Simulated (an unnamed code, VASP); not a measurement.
# Cross-check of VSb2 between VASP and the unnamed code

Wanted: the spread between two codes on one cell, functional and k mesh. The cell is taken from a series of runs on this material, whose earlier steps may have relaxed or scaled it; both programs get it as it stands.

Program: the unnamed code. Level of theory: plane waves, with VASP 6.6.1 beside it; single point at LDA, DFT+U. Results are calculated unless marked as measured.

### 1. The structure

It takes space group I4/mcm (No. 140, tetragonal). Conventional cell: a = 6.554 Å, b = 6.554 Å, c = 5.637 Å, α = 90.00°, β = 90.00°, γ = 90.00°. Nearest to Sb lie 4 V at 2.85 Å and 1 Sb at 2.88 Å. V has 2 V at 2.82 Å and 8 Sb at 2.85 Å nearest. Farther neighbours are not listed.

### 2. The unnamed code: single point, LDA, DFT+U

The unnamed code runs on its default PAW (the set named soft_2) files.

A single point gives forces, pressure and levels at one fixed geometry, so differences don't come from the geometry; what else differs is listed under the comparison.

Input file input.yaml:

```yaml
crystal:
  lattice:
    - [-3.2769, 3.2769, 2.8183]
    - [3.2769, -3.2769, 2.8183]
    - [3.2769, 3.2769, -2.8183]
  atoms:
    - { symbol: Sb, position: [0.84451368, 0.65548632, 0.5] }
    - { symbol: Sb, position: [0.34451368, 0.84451368, 0.18902735] }
    - { symbol: Sb, position: [0.15548632, 0.34451368, 0.5] }
    - { symbol: Sb, position: [0.65548632, 0.15548632, 0.81097265] }
    - { symbol: V, position: [0.75, 0.75, 0.0], spin: 2.0 }
    - { symbol: V, position: [0.25, 0.25, 0.0], spin: 2.0 }
hamiltonian:
  xc: lda
  pseudopotentials: { kind: paw }
  hubbard: { sites: [{ species: V, l: d, u_eff: 3.25 }] }
magnetization:
  spin_polarized: true
kpoints:
  mp_grid: { grid: [8, 8, 8] }
scf:
  occupations: { method: methfessel_paxton, width: 0.15 }
  n_extra_bands: 9
output:
  forces: true
  stress: true
  eigenvalues: true
```

The run is started by

```bash
$ dft run input.yaml --threads 4 --pin off --max-ram 9216MiB --backend cpu --events-out ev --progress --plain --runs-dir out
```

Numbers of over 12 decimals in the logs are rounded to 6 here.

Log:

```text
Warning: the band count 52 (scf.n_extra_bands) hosts the net moment |M| = 4.0000 μB (N_el = 86) but caps the reachable moment at 2·n_bands − N_el = 18.0000 μB, below the 54 bands that the automatic rule leaves for it — a moment growing past the seed, or the majority channel's smearing tail, pins there with fewer empty majority states than that count leaves; raise or omit scf.n_extra_bands unless the cap is intended
Sb: projections on atomic orbitals take those of the free atom [Kr] 4d10 5s2 5p3, of charge +0.00 (hamiltonian.pseudopotentials.projection_atoms); the dataset's partial waves leave at most 3.6e-6 of an orbital's norm unspanned inside its sphere
V: projections on atomic orbitals take those of the free atom [Ne] 3s2 3p6 3d3 4s2, of charge +0.00 (hamiltonian.pseudopotentials.projection_atoms); the dataset's partial waves leave at most 5.8e-7 of an orbital's norm unspanned inside its sphere
scf.n_extra_bands = 9 over 43 filled bands (N_el = 86.0): the run solves 52 bands
Engine: dft, x86_64-unknown-linux-gnu
Pseudopotentials: kind: paw
Pseudopotential: Sb, paw, valence charge 15, recommended cutoff 420 eV (normal), Sb.paw
Pseudopotential: V, paw, valence charge 13, recommended cutoff 420 eV (normal), V.paw
Functional definition: SPW92
  exchange = slater_x
  correlation = pw_c
Crystal: 6 atoms, lattice volume = 121.052 Å³
Basis set: ecut = 420 eV, 2345 PW (Γ)
Bands: 52, of which v1, the nominal top of the filled ones, is band 43 counted from 1 (42 counted from 0)
Symmetry: 16 space group operations
Space group: I4/mcm (ITA 140), of the structure as read, at distance tolerance 4.9e-5 Å
Magnetic group: BNS 140.541 (UNI 1201), of the structure as read, at distance tolerance 4.9e-5 Å
k-points: 59 of 512
Non-local potential: Sb, projectors of the file, l = 0: 2, l = 1: 2, l = 2: 2, l = 3: 2
Non-local potential: V, projectors of the file, l = 0: 3, l = 1: 2, l = 2: 3, l = 3: 1
PAW form: soft (Blöchl's): semilocal exchange-correlation on the pseudo side does not see the compensation charge
PAW frozen core: Sb, regenerated for the run's functional, and the local potential with it (the file was generated under x = pbe(κ = 0.804, μ = 0.219515), c = pbe(β = 0.066725))
PAW frozen core: V, regenerated for the run's functional, and the local potential with it (the file was generated under x = pbe(κ = 0.804, μ = 0.219515), c = pbe(β = 0.066725))
PAW one-centre angular grid: Sb, 590 points (default); XC on 64 Gauss nodes
PAW one-centre angular grid: V, 590 points (default); XC on 64 Gauss nodes
Initial density: superposition of atomic densities (chi_scale 0.1, normalization cell)
Starting moments: Σ|m| = 4 μB on 2 of 6 sites
Initial wavefunctions: pseudopotential atomic-orbital guess
Functional: x = slater, c = lda
SCF iter   1: F=—  HF=-31058.732453 eV  |F-HF|=—  |Δ(HF+E_count)|=         —  Δρ=5.20e-2 (↑5.20e-2 ↓1.41e-2)  dr2=1.18e1  dr2_m=6.15e-1  M=4.681 μB ∫|m|=5.665 μB  β_m=1.00  ethr=3.10e-3  ⟨swp⟩=7.3  Hψ=22606  notcnv=0
preconditioner: auto → Kerker (q_TF=auto, 2.577 Å⁻¹)  [metal: Δε(μ)=0.002 eV  Ē_g=19.752 eV  σ=0.150 eV  W_gap=0.01  n_scr=34 (ndim 8)  ℏωp=28.2 eV  f_vac=0.000  D(μ)=4.84/eV (n_scr^D=42)]
spin=Collinear: Kerker preconditioning applied to the charge; magnetization (m = ρ↑ − ρ↓) channel mixes plain (no charge-response kernel on spin).
SCF iter   2: F=—  HF=-31058.147030 eV  |F-HF|=—  |Δ(HF+E_count)|=   5.85e-1  Δρ=1.46e-2 (↑1.46e-2 ↓1.08e-2)  dr2=2.49e0  dr2_m=1.63e-2  M=4.566 μB ∫|m|=5.723 μB  β_m=1.00  ethr=3.10e-3  ⟨swp⟩=2.7  Hψ=8685  notcnv=0  defer=280
SCF iter   3: F=—  HF=-31057.946311 eV  |F-HF|=—  |Δ(HF+E_count)|=   2.01e-1  Δρ=9.63e-3 (↑9.63e-3 ↓7.40e-3)  dr2=8.60e-1  dr2_m=8.01e-3  M=4.652 μB ∫|m|=5.834 μB  β_m=1.00  ethr=2.90e-3  ⟨swp⟩=2.0  Hψ=6627  notcnv=0  defer=280
SCF iter   4: F=—  HF=-31057.793350 eV  |F-HF|=—  |Δ(HF+E_count)|=   1.53e-1  Δρ=5.04e-3 (↑5.04e-3 ↓3.34e-3)  dr2=1.04e-1  dr2_m=3.19e-3  M=4.615 μB ∫|m|=5.802 μB  β_m=0.30  ethr=1.00e-3  ⟨swp⟩=2.3  Hψ=8561  notcnv=0  defer=293
SCF iter   5: F=—  HF=-31057.818575 eV  |F-HF|=—  |Δ(HF+E_count)|=         —  Δρ=6.26e-3 (↑6.26e-3 ↓2.27e-3)  dr2=4.23e-2  dr2_m=1.66e-2  M=4.813 μB ∫|m|=6.029 μB  β_m=1.00  ethr=1.20e-4  ⟨swp⟩=2.2  Hψ=7925  notcnv=0  defer=291
Mixer restart at iter 5: flushing history
SCF iter   6: F=—  HF=-31057.837493 eV  |F-HF|=—  |Δ(HF+E_count)|=   1.89e-2  Δρ=2.04e-3 (↑2.04e-3 ↓9.50e-4)  dr2=1.27e-2  dr2_m=8.24e-4  M=4.860 μB ∫|m|=6.089 μB  β_m=1.00  ethr=4.92e-5  ⟨swp⟩=2.0  Hψ=7379  notcnv=0  defer=291
SCF iter   7: F=—  HF=-31057.853325 eV  |F-HF|=—  |Δ(HF+E_count)|=   1.58e-2  Δρ=1.20e-3 (↑1.20e-3 ↓6.81e-4)  dr2=3.83e-3  dr2_m=1.51e-4  M=4.863 μB ∫|m|=6.093 μB  β_m=0.30  ethr=1.48e-5  ⟨swp⟩=2.0  Hψ=11218  notcnv=0  defer=291
Mixer restart at iter 7: flushing history
spin-set hold released at iteration 7 (site moments contracting): the magnetisation degrees of freedom join the quasi-Newton model from the next iteration; the mixer history was flushed
SCF iter   8: F=—  HF=-31057.863768 eV  |F-HF|=—  |Δ(HF+E_count)|=   1.04e-2  Δρ=1.79e-3 (↑1.79e-3 ↓6.72e-4)  dr2=5.70e-3  dr2_m=1.34e-3  M=4.923 μB ∫|m|=6.158 μB  β_m=0.65  ethr=4.46e-6  ⟨swp⟩=1.7  Hψ=6523  notcnv=0  defer=291
[...]
SCF iter  10: F=—  HF=-31057.882370 eV  |F-HF|=—  |Δ(HF+E_count)|=   6.22e-3  Δρ=1.20e-3 (↑1.20e-3 ↓2.38e-4)  dr2=1.90e-3  dr2_m=5.21e-4  M=5.050 μB ∫|m|=6.289 μB  β_m=0.91  ethr=4.46e-6  ⟨swp⟩=2.0  Hψ=9508  notcnv=0  defer=291
SCF iter  11: F=—  HF=-31057.882614 eV  |F-HF|=—  |Δ(HF+E_count)|=   2.44e-4  Δρ=4.17e-4 (↑4.17e-4 ↓7.06e-5)  dr2=3.15e-4  dr2_m=3.76e-5  M=5.043 μB ∫|m|=6.279 μB  β_m=0.96  ethr=2.21e-6  ⟨swp⟩=2.1  Hψ=10291  notcnv=0  defer=291
SCF iter  12: F=—  HF=-31057.882707 eV  |F-HF|=—  |Δ(HF+E_count)|=   9.35e-5  Δρ=1.88e-4 (↑1.88e-4 ↓3.83e-5)  dr2=7.04e-5  dr2_m=7.08e-6  M=5.054 μB ∫|m|=6.289 μB  β_m=0.98  ethr=3.66e-7  ⟨swp⟩=2.0  Hψ=8908  notcnv=0  defer=291
SCF iter  13: F=—  HF=-31057.861200 eV  |F-HF|=—  |Δ(HF+E_count)|=         —  Δρ=7.24e-4 (↑7.24e-4 ↓1.64e-4)  dr2=6.42e-4  dr2_m=1.89e-4  M=5.078 μB ∫|m|=6.308 μB  β_m=0.98  ethr=8.19e-8  ⟨swp⟩=1.7  Hψ=6525  notcnv=0  defer=293
Mixer restart at iter 13: flushing history
iteration 13: the input's own smearing fills from here on; a Gaussian of 0.15 eV has filled iterations ahead of it
SCF iter  14: F=—  HF=-31057.861558 eV  |F-HF|=—  |Δ(HF+E_count)|=   3.57e-4  S|Δr|=    0.00e0  Δρ=8.37e-4 (↑8.37e-4 ↓1.76e-4)  dr2=1.39e-3  dr2_m=1.32e-4  M=5.068 μB ∫|m|=6.295 μB  β_m=0.77  ethr=8.19e-8  ⟨swp⟩=2.9  Hψ=11542  notcnv=0  defer=293
SCF iter  15: F=—  HF=-31057.861427 eV  |F-HF|=—  |Δ(HF+E_count)|=   1.31e-4  S|Δr|=    0.00e0  Δρ=1.61e-4 (↑1.61e-4 ↓4.16e-5)  dr2=1.46e-5  dr2_m=8.90e-6  M=5.080 μB ∫|m|=6.308 μB  β_m=0.88  ethr=8.19e-8  ⟨swp⟩=2.1  Hψ=11073  notcnv=0  defer=293
SCF iter  16: F=—  HF=-31057.861467 eV  |F-HF|=—  |Δ(HF+E_count)|=   4.05e-5  S|Δr|=    0.00e0  Δρ=7.87e-5 (↑7.87e-5 ↓2.60e-5)  dr2=8.71e-6  dr2_m=1.14e-6  M=5.079 μB ∫|m|=6.308 μB  β_m=0.94  ethr=1.70e-8  ⟨swp⟩=2.0  Hψ=10925  notcnv=0  defer=293
SCF iter  17: F=—  HF=-31057.861475 eV  |F-HF|=—  |Δ(HF+E_count)|=   8.33e-6  S|Δr|=    0.00e0  Δρ=2.43e-5 (↑2.43e-5 ↓7.41e-6)  dr2=3.20e-7  dr2_m=1.47e-7  M=5.081 μB ∫|m|=6.309 μB  β_m=0.96  ethr=1.01e-8  ⟨swp⟩=2.0  Hψ=8637  notcnv=0  defer=293
SCF iter  18: F=-31057.861477 eV  HF=-31057.861477 eV  |F-HF|=5.60e-8  |Δ(HF+E_count)|=   1.50e-6  S|Δr|=    0.00e0  Δρ=6.99e-6 (↑6.99e-6 ↓1.43e-6)  dr2=2.36e-8  dr2_m=1.24e-8  M=5.081 μB ∫|m|=6.309 μB  ethr=1.16e-10  ⟨swp⟩=9.0  Hψ=29575  notcnv=0
SCF 1 converged in 18 iterations: F = -31057.861477 eV  dr2 = 2.36e-8
  greatest PAW one-centre occupation: 0.999 electrons in one spin orbital (limit 2), on the V atom at site 5 (counted from 0), in its partial waves of l = 0
this state was not tested for a lower state beside it, because cold or Methfessel-Paxton smearing, or corrected tetrahedra, fill the levels in a way that the test cannot read (fill_not_monotonic; see scf.lower_state_search)
SCF converged after 18 iterations
Magnetization: 5.0810 μB (45.5405 up, 40.4595 down)
Absolute magnetization: 6.3221 μB (∫|ρ↑−ρ↓|, with the PAW one-centre terms)
Spin contamination: 0.5415 ħ² per cell (⟨S²⟩ above its minimum at these occupations)
Per-site moments (μB) at R_I (Å): [(-0.099537, 1.175597), (-0.099537, 1.175597), (-0.099537, 1.175597), (-0.099537, 1.175597), (2.534708, 1.162549), (2.534708, 1.162549)]
Free energy (F): -31057.861477 eV
Harris-Foulkes:  -31057.861477 eV  (|F-HF|=5.60e-8)
Internal energy: -31057.862712 eV  (E = F + TS)
E sigma→0 (E₀):  -31057.861786 eV
Entropy (-TS):   0.001235 eV (0.206 meV/atom)
Fermi energy:    14.255361 eV
--- Per-component energies (eV) ---
  E_band       = -762.362238
  E_kinetic    = 1517.782678
  E_local      = -7373.524444  (includes V_loc(G=0)·N_el)
  E_nonlocal   = 1398.801851
  E_hartree    = 3409.437825
  E_xc         = -814.171009
  E_vxc        = -724.565666  (∫ρ·V_xc dr)
  E_hubbard    = 5.012402  (on-site DFT+U / exact-exchange correction)
  E_vhub       = -3.193065  (the Hubbard potential's part of the band-sum identity)
  E_paw        = -19841.397009  (= ΣΔE_a)
  E_vpaw       = -2396.544493  (= ΣTr[D̂ρ^β])
  E_aug_tail   = 0.000496  (compensation charges beyond the density's cutoff)
  E_ewald      = -9362.733097
  E_core_change = 2.927594  (= ΣΔE_core)
  E_smearing   = 0.001235  (= −TS)
  E_closure    = -0.000000  (closes the sum)
  Σ components = -31057.861477   (vs F -31057.861477, Δ=0.00e0)
--- Forces (eV/Å), atoms counted from 1 ---
  atom   1  Sb     0.05019402    -0.05019402    -0.00000000
  atom   2  Sb    -0.05019402    -0.05019402     0.00000000
  atom   3  Sb    -0.05019402     0.05019402    -0.00000000
  atom   4  Sb     0.05019402     0.05019402     0.00000000
  atom   5  V      0.00000000    -0.00000000     0.00000000
  atom   6  V      0.00000000    -0.00000000     0.00000000
  max |Σ_I F_I| component: 6.94e-18 eV/Å
--- Stress (GPa, compression-positive) ---
        1.952755       0.000000      -0.000000
        0.000000       1.952755      -0.000000
        0.000000       0.000000       7.413039
  P = ⅓ Tr σ = 3.7728 GPa (37.728 kbar)
--- Band table (eV; the first three rows and the last of 118) ---
  k-point 0 ↑: bands = [... 39 lower, 11.4027, 11.9077, 11.9865, 13.3549, 13.5149, 14.0726, 14.0726, 14.2732, ... 5 higher]
  k-point 1 ↑: bands = [... 39 lower, 11.4929, 11.8551, 11.9998, 13.4677, 13.8310, 14.0401, 14.0833, 14.1668, ... 5 higher]
  k-point 2 ↑: bands = [... 39 lower, 11.7273, 12.0949, 12.1421, 13.4702, 13.9561, 14.0326, 14.0709, 14.7421, ... 5 higher]
  k-point 58 ↓: bands = [... 39 lower, 15.1120, 15.1638, 15.1638, 16.0103, 16.7974, 16.8030, 17.1220, 17.1220, ... 5 higher]
Occupation matrices written to <dir>
```

Elapsed: 18 s, on 4 threads of AMD EPYC 7B13 (Zen 3), shared host; peak memory 1.1 GiB.

In the SCF lines HF is the Harris–Foulkes energy and dr2 the Hartree energy of the density residual, in eV; the loop may stop once dr2 is under the threshold and the program's other checks hold. Hψ counts applications of the Hamiltonian.

The run ends at a pressure of 3.77 GPa, with forces up to 0.071 eV/Å.

[end of part 1 of 2]

[Lines on the potential files, build, host, timing and source positions are cut from VASP's logs without a mark.]

[Logs are printed without paths, hosts, clocks, repeated set-up lines and the standing remarks that a program may print on its own settings, such as how far it seeks lower states.]

[Hosts, paths, dates, database ids (printed as entryN), source tags and the programs' standing remarks are cut or masked in the printed files.]
